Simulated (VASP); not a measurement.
# MgO, rigid-band doping: which settings are enough?

MgO, Fm-3m (no. 225), 2 atoms in the cell. PBEsol, rigid bands at a fixed Fermi level; PAW potentials Mg, O (PBE set). VASP 6.6.1.

Wanted: carrier densities within 10 %.

Carrier densities: for Fermi levels at -0.1, 0 and 0.05 eV from the valence top, then at -0.05, 0 and 0.1 eV from the conduction bottom; negative numbers are holes.

POSCAR:
```
MgO
1.0
    0.0000000000      2.0970013927      2.0970013927
    2.0970013927      0.0000000000      2.0970013927
    2.0970013927      2.0970013927      0.0000000000
Mg O
1 1
Direct
    0.0000000000      0.0000000000      0.0000000000
    0.5000000000      0.5000000000      0.5000000000
```

The series start from k mesh: 19 × 19 × 19; Cutoff ENCUT (eV): 400. Each series keeps the choices made before it, and each single choice may use up half of a tolerance.

## k mesh

| k mesh | Carrier densities, largest deviation | Time (s) |
|---|---|---|
| 9 × 9 × 9 | 413 % | 8.6 |
| 13 × 13 × 13 | 78 % | 10 |
| 19 × 19 × 19 | 5.1 % | 14 |
| 26 × 26 × 26 | 10 % | 23 |
| 35 × 35 × 35 (reference) | 0 % | 46 |

Chosen: 35 × 35 × 35; the next looser run already misses, so convergence isn't shown beyond this value.

## Cutoff ENCUT (eV)

| Cutoff ENCUT (eV) | Carrier densities, largest deviation | Time (s) |
|---|---|---|
| 250 | 58 % | 36 |
| 300 | 28 % | 42 |
| 350 | 11 % | 40 |
| 400 | 1.2 % | 46 |
| 500 | 0.037 % | 63 |
| 600 | 0.1 % | 68 |
| 750 (reference) | 0 % | 101 |

Chosen: 400, the loosest value from which every tighter one stays within half of the tolerance.

## All choices together

| Input | Carrier densities, largest deviation | Time (s) |
|---|---|---|
| the mesh of a ground-state run (naive) | 415 % | 8.6 |
| chosen settings | 1.2 % | 46 |
| reference settings throughout | 0 % | 101 |

The chosen settings stay within the tolerance of the reference run, but the reference itself isn't shown to be converged in: k mesh.

Values of the reference run: Carrier densities: -2.78e21, -1e21, -5.45e20, 9.42e18, 1.77e19, 4.97e19 cm^-3.

## The input

INCAR.step1:
```
PREC = Accurate
ENCUT = 400
EDIFF = 1E-6
ISMEAR = 0
SIGMA = 0.02
LASPH = T
LREAL = F
ALGO = Normal
NELM = 120
LWAVE = F
LCHARG = T
NBANDS = 11
KPAR = 2
GGA = PS
```

INCAR.step2, as INCAR.step1 but for:
```
- LWAVE = F
- LCHARG = T
+ LCHARG = F
+ ISTART = 0
+ LWAVE = T
+ ICHARG = 11
```

INCAR.step3:
```
PREC = Accurate
ENCUT = 400
EDIFF = 1E-6
ISMEAR = -1
SIGMA = 0.06894
LASPH = T
LREAL = F
ALGO = None
NELM = 1
LCHARG = F
NBANDS = 11
GGA = PS
ISTART = 1
LWAVE = F
ICHARG = 11
KPAR = 2
EFERMI = 3.0511
```

INCAR.step4, as INCAR.step3 but for:
```
- EFERMI = 3.0511
+ EFERMI = 3.1511
```

INCAR.step5 to INCAR.step8 change the same tags: EFERMI = 3.2011, 7.8694, 7.9194, 8.0194.

KPOINTS.step1:
```
k-points
0
Gamma
  9 9 9
```

KPOINTS.step2:
```
Automatic mesh
0
Gamma
  35 35 35
  0 0 0
```

Commands (each step's output is kept before the next begins):
```
cat potpaw_PBE.64/Mg/POTCAR potpaw_PBE.64/O/POTCAR > POTCAR
cp INCAR.step1 INCAR
cp KPOINTS.step1 KPOINTS
mpirun -np 2 vasp_std > vasp.out
cp INCAR.step2 INCAR
cp KPOINTS.step2 KPOINTS
mpirun -np 2 vasp_std > vasp.out
cp INCAR.step3 INCAR
mpirun -np 2 vasp_std > vasp.out
cp INCAR.step4 INCAR
mpirun -np 2 vasp_std > vasp.out
cp INCAR.step5 INCAR
mpirun -np 2 vasp_std > vasp.out
cp INCAR.step6 INCAR
mpirun -np 2 vasp_std > vasp.out
cp INCAR.step7 INCAR
mpirun -np 2 vasp_std > vasp.out
cp INCAR.step8 INCAR
mpirun -np 2 vasp_std > vasp.out
```

The chosen input took VASP 6.6.1 46 s on 2 cores (AMD EPYC 9R45 (Zen 5)), a shared host.
